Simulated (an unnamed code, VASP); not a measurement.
# AlRu: VASP beside the unnamed code, part 2 of 2

Wanted: the spread between two codes on one cell, functional and k mesh. The cell is taken from a series of runs on this material, whose earlier steps may have relaxed, scaled, displaced or heated it; both programs get it as it stands.

VASP 6.6.1 and the unnamed code.

So far: Starting point; the unnamed code: zone-centre phonons, PBEsol.

## (3) VASP: zone-centre phonons, PBEsol

Level of this step: PBEsol; plane waves and PAW (Al, Ru_pv) (VASP).

The same cell, functional, mesh and smearing now go to VASP, with its own data sets.

Lines of VASP's logs that name or quote its potential files are left out.

Contents of INCAR:

```
SYSTEM = AlRu
PREC = Accurate
ENCUT = 500
EDIFF = 1E-08
NELM = 120
ISMEAR = 1
SIGMA = 0.2
LREAL = .FALSE.
ALGO = Normal
GGA = PS
NBANDS = 14
LASPH = .TRUE.
LORBIT = 11
LWAVE = .FALSE.
LCHARG = .FALSE.
ISIF = 2
IBRION = 8
GGA_COMPAT = .FALSE.
KPAR = 2
```

Contents of POSCAR:

```
AlRu
1.0
    2.8867262543      0.0000000000      0.0000000000
    0.0000000000      2.8867262543      0.0000000000
    0.0000000000      0.0000000000      3.0702767877
Al Ru
1 1
Direct
    0.0000000000      0.0000000000      0.0000000000
    0.5000000000      0.5000000000      0.5000000000
```

Contents of KPOINTS:

```
Automatic mesh
0
Gamma
16 16 16
0 0 0
```

The projector-augmented-wave data sets are Al and Ru_pv (PBE family, release 64).

Launch:

```console
$ mpirun -np 2 vasp_std
```

Numbers of over 12 decimals in the logs are rounded to 6 here.

Log:

```text
[banner, memory and clock lines left out]
running    2 mpi-ranks, on    1 nodes
 distrk:  each k-point on    1 cores,    2 groups
 distr:  one band on    1 cores,    1 groups

 POSCAR found type information on POSCAR AlRu
 POSCAR found :  2 types and       2 ions
|                                                                             |
|               ----> ADVICE to this user running VASP <----                  |
|                                                                             |
|     You enforced a specific xc type in the INCAR file but a different       |
|     [... a line on the potential file left out ...]
|     I HOPE YOU KNOW WHAT YOU ARE DOING!                                     |
|                                                                             |

 LDA part: xc-table for (Slater+PW92), standard interpolation
 POSCAR, INCAR and KPOINTS ok, starting setup
 FFT: planning ... GRIDC
 FFT: planning ... GRID_SOFT
 FFT: planning ... GRID
 WAVECAR not read
 entering main loop
       N       E                     dE             d eps       ncg     rms          rms(c)
DAV:   1     0.111884053847E+03    0.11188E+03   -0.92513E+03 11612   0.110E+03
DAV:   2    -0.144032754017E+02   -0.12629E+03   -0.12061E+03 12630   0.316E+02
DAV:   3    -0.162482787541E+02   -0.18450E+01   -0.18351E+01 13806   0.406E+01
DAV:   4    -0.162634924627E+02   -0.15214E-01   -0.15211E-01 14428   0.370E+00
DAV:   5    -0.162637799862E+02   -0.28752E-03   -0.28751E-03 14376   0.443E-01    0.146E+01
DAV:   6    -0.155538420305E+02    0.70994E+00   -0.29720E+00 11892   0.200E+01    0.253E+00
DAV:   7    -0.154821203295E+02    0.71722E-01   -0.22312E-01 12078   0.556E+00    0.235E+00
DAV:   8    -0.154634393252E+02    0.18681E-01   -0.19964E-02 14670   0.114E+00    0.225E-01
DAV:   9    -0.154632378411E+02    0.20148E-03   -0.66812E-04 13994   0.162E-01    0.147E-01
DAV:  10    -0.154632278619E+02    0.99792E-05   -0.38035E-05 14192   0.676E-02    0.146E-02
DAV:  11    -0.154632257979E+02    0.20640E-05   -0.59420E-06 14124   0.269E-02    0.917E-03
DAV:  12    -0.154632256122E+02    0.18570E-06   -0.17413E-07 14748   0.442E-03    0.230E-03
DAV:  13    -0.154632254479E+02    0.16428E-06   -0.90672E-09 10866   0.104E-03    0.226E-04
DAV:  14    -0.154632254435E+02    0.44240E-08   -0.72287E-10 10176   0.279E-04
   1 F= -.15463225E+02 E0= -.15462844E+02  d E =-.114330E-02
 Linear response reoptimize wavefunctions to high precision
DAV:   1    -0.154632254403E+02    0.32330E-08   -0.11769E-10 10690   0.112E-04
DAV:   2    -0.154632254403E+02   -0.11369E-10   -0.26080E-11  9522   0.430E-05
 Linear response DOF=           4
 Linear response progress:
  Degree of freedom:   1/  4
       N       E                     dE             d eps       ncg     rms          rms(c)
RMM:   1    -0.627405042955E-02   -0.62741E-02    0.29894E-03 37831   0.108E+00
RMM:   2    -0.585664330873E-02    0.41741E-03   -0.38149E-04 30752   0.143E-01    0.591E-02
RMM:   3    -0.582035051251E-02    0.36293E-04   -0.13714E-04 30232   0.736E-02    0.289E-02
RMM:   4    -0.589094942390E-02   -0.70599E-04   -0.74243E-05 32350   0.510E-02    0.685E-03
RMM:   5    -0.589791125199E-02   -0.69618E-05   -0.20882E-06 31141   0.138E-02    0.166E-03
RMM:   6    -0.590060674217E-02   -0.26955E-05   -0.14708E-07 35278   0.351E-03    0.721E-04
RMM:   7    -0.589970763391E-02    0.89911E-06   -0.15370E-08 32871   0.101E-03    0.992E-05
RMM:   8    -0.589996182726E-02   -0.25419E-06   -0.17576E-09 34714   0.278E-04    0.584E-05
RMM:   9    -0.590003761316E-02   -0.75786E-07    0.38877E-10 36211   0.857E-05    0.256E-05
RMM:  10    -0.590004144213E-02   -0.38290E-08   -0.42665E-11 36733   0.263E-05    0.232E-06
 first order change of Fermi-energy   0.14279E-03
 force on displaced ion       1 direction 1 :  -8.757   0.000   0.000
 Linear response progress:
  Degree of freedom:   2/  4
       N       E                     dE             d eps       ncg     rms          rms(c)
RMM:   1    -0.741518555886E-02   -0.74152E-02    0.10258E-02 20766   0.129E+00
RMM:   2    -0.703857745635E-02    0.37661E-03   -0.51853E-04 17249   0.166E-01    0.701E-02
RMM:   3    -0.694428280918E-02    0.94295E-04   -0.26827E-04 16762   0.978E-02    0.316E-02
RMM:   4    -0.702264901818E-02   -0.78366E-04   -0.11570E-04 17907   0.612E-02    0.813E-03
RMM:   5    -0.702861326542E-02   -0.59642E-05   -0.36396E-06 17096   0.178E-02    0.231E-03
RMM:   6    -0.703417535028E-02   -0.55621E-05   -0.41494E-07 19185   0.522E-03    0.944E-04
RMM:   7    -0.703230315452E-02    0.18722E-05   -0.44620E-08 18049   0.150E-03    0.131E-04
RMM:   8    -0.703257292828E-02   -0.26977E-06   -0.56008E-09 19031   0.389E-04    0.979E-05
RMM:   9    -0.703265439879E-02   -0.81471E-07   -0.80027E-11 20218   0.106E-04    0.247E-05
RMM:  10    -0.703266406467E-02   -0.96659E-08   -0.15373E-09 19486   0.401E-05    0.423E-06
 first order change of Fermi-energy  -0.15263E-03
 force on displaced ion       1 direction 3 :   0.000   0.000  -9.640
 Linear response progress:
  Degree of freedom:   3/  4
       N       E                     dE             d eps       ncg     rms          rms(c)
RMM:   1    -0.537959949046E+00   -0.53796E+00    0.36325E+00 21397   0.640E+01
RMM:   2    -0.645489294558E+00   -0.10753E+00   -0.11499E-01 30369   0.302E+00    0.157E-01
RMM:   3    -0.645405572863E+00    0.83722E-04   -0.21196E-03 35451   0.361E-01    0.881E-02
RMM:   4    -0.644697199744E+00    0.70837E-03   -0.22640E-04 35786   0.144E-01    0.228E-02
RMM:   5    -0.644608501140E+00    0.88699E-04   -0.17716E-05 37633   0.360E-02    0.906E-03
RMM:   6    -0.644556178321E+00    0.52323E-04   -0.18173E-06 39146   0.110E-02    0.136E-03
RMM:   7    -0.644553879675E+00    0.22986E-05   -0.27530E-07 38283   0.296E-03    0.512E-04
RMM:   8    -0.644554609745E+00   -0.73007E-06   -0.12436E-07 39115   0.128E-03    0.137E-04
RMM:   9    -0.644555413600E+00   -0.80385E-06   -0.10266E-07 43158   0.459E-04    0.665E-05
RMM:  10    -0.644556708584E+00   -0.12950E-05   -0.44460E-08 39964   0.246E-04    0.197E-05
RMM:  11    -0.644556533516E+00    0.17507E-06   -0.26316E-08 40875   0.152E-04    0.566E-06
RMM:  12    -0.644556514135E+00    0.19382E-07   -0.16559E-08 41505   0.972E-05    0.113E-06
RMM:  13    -0.644556490393E+00    0.23741E-07   -0.12126E-08 44392   0.695E-05    0.620E-07
RMM:  14    -0.644556497934E+00   -0.75404E-08   -0.72232E-09 39012   0.567E-05    0.229E-07
 first order change of Fermi-energy   0.77324E-03
 force on displaced ion       2 direction 1 :  -8.763   0.000   0.000
 Linear response progress:
  Degree of freedom:   4/  4
       N       E                     dE             d eps       ncg     rms          rms(c)
RMM:   1    -0.549787944808E+00   -0.54979E+00    0.38299E+00 11964   0.641E+01
RMM:   2    -0.658361146264E+00   -0.10857E+00   -0.11696E-01 16859   0.302E+00    0.172E-01
RMM:   3    -0.658489397493E+00   -0.12825E-03   -0.20659E-03 19540   0.354E-01    0.967E-02
RMM:   4    -0.657986248844E+00    0.50315E-03   -0.24294E-04 19339   0.148E-01    0.224E-02
RMM:   5    -0.657884655969E+00    0.10159E-03   -0.20478E-05 20939   0.375E-02    0.114E-02
RMM:   6    -0.657792274420E+00    0.92382E-04   -0.21477E-06 21004   0.116E-02    0.891E-04
RMM:   7    -0.657792464547E+00   -0.19013E-06   -0.55800E-07 21830   0.258E-03    0.347E-04
RMM:   8    -0.657795762335E+00   -0.32978E-05   -0.34754E-07 21792   0.946E-04    0.139E-04
RMM:   9    -0.657797164155E+00   -0.14018E-05   -0.19843E-07 22620   0.483E-04    0.483E-05
RMM:  10    -0.657797995611E+00   -0.83146E-06   -0.15132E-07 22819   0.269E-04    0.134E-05
RMM:  11    -0.657798015962E+00   -0.20351E-07   -0.83140E-08 23796   0.154E-04    0.456E-06
RMM:  12    -0.657797964442E+00    0.51520E-07   -0.58773E-08 23169   0.112E-04    0.234E-06
RMM:  13    -0.657797932490E+00    0.31953E-07   -0.36796E-08 23345   0.856E-05    0.897E-07
RMM:  14    -0.657797940525E+00   -0.80351E-08   -0.31620E-08 23269   0.704E-05    0.653E-07
 first order change of Fermi-energy   0.20127E-02
 force on displaced ion       2 direction 3 :  -0.000   0.000  -9.651
 Linear response finished
```

OUTCAR, selected parts (step 3):

```text
ion  position               nearest neighbor table
   1  0.000  0.000  0.000-   2 2.55   2 2.55   2 2.55   2 2.55   2 2.55   2 2.55   2 2.55   2 2.55

  LATTYP: Found a simple tetragonal cell.
 ALAT       =     2.8867262543
 C/A-ratio  =     1.0635843226

 Subroutine GETGRP returns: Found 16 space group operations
 (whereof 16 operations were pure point group operations)

The static configuration has the point symmetry D_4h.

 Found    405 irreducible k-points:

   k-points           NKPTS =    405   k-points in BZ     NKDIM =    405   number of bands    NBANDS=     14

   dimension x,y,z NGX =    24 NGY =   24 NGZ =   24
   dimension x,y,z NGXF=    48 NGYF=   48 NGZF=   48

   ENCUT  =  500.0 eV  36.75 Ry    6.06 a.u.   5.26  5.26  5.60*2*pi/ulx,y,z

   NELECT =      17.0000    total number of electrons

 k-points in reciprocal lattice and weights: Automatic mesh
   0.00000000  0.00000000  0.00000000       0.000
   0.06250000  0.00000000  0.00000000       0.001
   0.12500000  0.00000000  0.00000000       0.001
   0.18750000  0.00000000  0.00000000       0.001
   0.25000000  0.00000000  0.00000000       0.001
   0.31250000  0.00000000  0.00000000       0.001
   0.37500000  0.00000000  0.00000000       0.001
   0.43750000  0.00000000  0.00000000       0.001
   0.50000000  0.00000000  0.00000000       0.000
[...]
0.50000000  0.43750000  0.50000000       0.001
   0.50000000  0.50000000  0.50000000       0.000

 average (electrostatic) potential at core
       1 -67.5455       2 -67.3684

  Total        1.7954166      1.7954166      0.0220565      0.0000000     -0.0000000      0.0000000
  in kB      112.4312600    112.4312600      1.3812028      0.0000000     -0.0000000      0.0000000
  external PRESSURE =      75.4145743 kB  Pullay stress =       0.0000000 kB

  energy-cutoff  :      500.00
  volume of cell :       25.59
      direct lattice vectors                 reciprocal lattice vectors
     2.886726254  0.000000000  0.000000000     0.346413173  0.000000000  0.000000000
     0.000000000  2.886726254  0.000000000     0.000000000  0.346413173  0.000000000
     0.000000000  0.000000000  3.070276788     0.000000000  0.000000000  0.325703534

 POSITION                                       TOTAL-FORCE (eV/Angst)
 -----------------------------------------------------------------------------------
      0.00000      0.00000      0.00000         0.000000      0.000000      0.000000
      1.44336      1.44336      1.53514         0.000000      0.000000      0.000000
 -----------------------------------------------------------------------------------
    total drift:                                0.000000     -0.000000     -0.000000

 Eigenvectors and eigenvalues of the dynamical matrix
 ----------------------------------------------------

   1 f  =   10.519547 THz    66.096265 2PiTHz  350.894327 cm-1    43.505332 meV
             X         Y         Z           dx          dy          dz
      0.000000  0.000000  0.000000    -0.000000    0.000000    0.888324
      1.443363  1.443363  1.535138     0.000000    0.000000   -0.459217

   2 f  =   10.025487 THz    62.991994 2PiTHz  334.414255 cm-1    41.462065 meV
             X         Y         Z           dx          dy          dz
      0.000000  0.000000  0.000000     0.888360   -0.000000    0.000000
      1.443363  1.443363  1.535138    -0.459149    0.000000    0.000000

   3 f  =   10.025487 THz    62.991994 2PiTHz  334.414255 cm-1    41.462065 meV
             X         Y         Z           dx          dy          dz
      0.000000  0.000000  0.000000    -0.000000    0.888360    0.000000
      1.443363  1.443363  1.535138    -0.000000   -0.459149    0.000000

   4 f/i=    0.001380 THz     0.008670 2PiTHz    0.046027 cm-1     0.005707 meV
             X         Y         Z           dx          dy          dz
      0.000000  0.000000  0.000000    -0.000000    0.459149    0.000000
      1.443363  1.443363  1.535138    -0.000000    0.888360    0.000000

   5 f/i=    0.001380 THz     0.008670 2PiTHz    0.046027 cm-1     0.005707 meV
             X         Y         Z           dx          dy          dz
      0.000000  0.000000  0.000000    -0.459149   -0.000000   -0.000000
      1.443363  1.443363  1.535138    -0.888360   -0.000000    0.000000

   6 f/i=    0.002260 THz     0.014202 2PiTHz    0.075394 cm-1     0.009348 meV
             X         Y         Z           dx          dy          dz
      0.000000  0.000000  0.000000     0.000000    0.000000   -0.459217
      1.443363  1.443363  1.535138    -0.000000    0.000000   -0.888324

 ELASTIC MODULI CONTR FROM IONIC RELAXATION (kBar)
 Direction    XX          YY          ZZ          XY          YZ          ZX
 --------------------------------------------------------------------------------
 XX           0.0000      0.0000      0.0000      0.0000      0.0000      0.0000
 YY           0.0000      0.0000      0.0000      0.0000      0.0000      0.0000
 ZZ           0.0000      0.0000      0.0000      0.0000      0.0000      0.0000
 XY           0.0000      0.0000      0.0000      0.0000      0.0000      0.0000
 YZ           0.0000      0.0000      0.0000      0.0000      0.0000      0.0000
 ZX           0.0000      0.0000      0.0000      0.0000      0.0000      0.0000
 --------------------------------------------------------------------------------
```

This run has no spin polarisation. Its electron count is odd, so without a moment it is a metal by construction.

## (4) Comparison

Known differences besides the potentials themselves: the data sets hold 19 valence electrons in the unnamed code (on its PAW soft_1 files) and 17 in VASP; the cutoff is 420 eV in the unnamed code and 500 eV in VASP; the unnamed code makes its cores anew for this functional, VASP keeps those of its PBE data sets. Total energies have different zeros and are not compared.

Both answers:

```
                  quantity  unnamed  VASP  difference
optical mode 1 to 2 (cm⁻¹)   332.7  334.4     -0.51 %
     optical mode 3 (cm⁻¹)   348.9  350.9     -0.57 %
```

Modes are paired by rising frequency, not by their patterns, so a pair may set unlike modes beside each other; they are those without the splitting of longitudinal modes.

## (5) What came out

- r.m.s. difference of the optical zone-centre modes, each program's sorted by frequency (zone-centre phonons, PBEsol): 1.8 cm⁻¹
- difference in optical mode 3 (zone-centre phonons, PBEsol): -0.6 %

In words: The r.m.s. difference of the optical zone-centre modes, each program's sorted by frequency is 1.8 cm⁻¹ (zone-centre phonons, PBEsol). The data sets hold unlike numbers of valence electrons (19 in the unnamed code and 17 in VASP), so part of the differences may come from the potentials. Among the rows given in per cent, the largest difference of the zone-centre phonons, PBEsol pair is in optical mode 3, -0.6 %. Such differences can come from data sets, numerical settings and the points named under the comparisons, not from the functional's error against experiment.

[Lines on the potential files, build, host, timing and source positions are cut from VASP's logs without a mark.]

[Logs are printed without paths, hosts, clocks, repeated set-up lines and the standing remarks that a program may print on its own settings, such as how far it seeks lower states.]

[Hosts, paths, dates, database ids (printed as entryN), source tags and the programs' standing remarks are cut or masked in the printed files.]

[VASP runs that did not converge can be left out without a line of their own.]
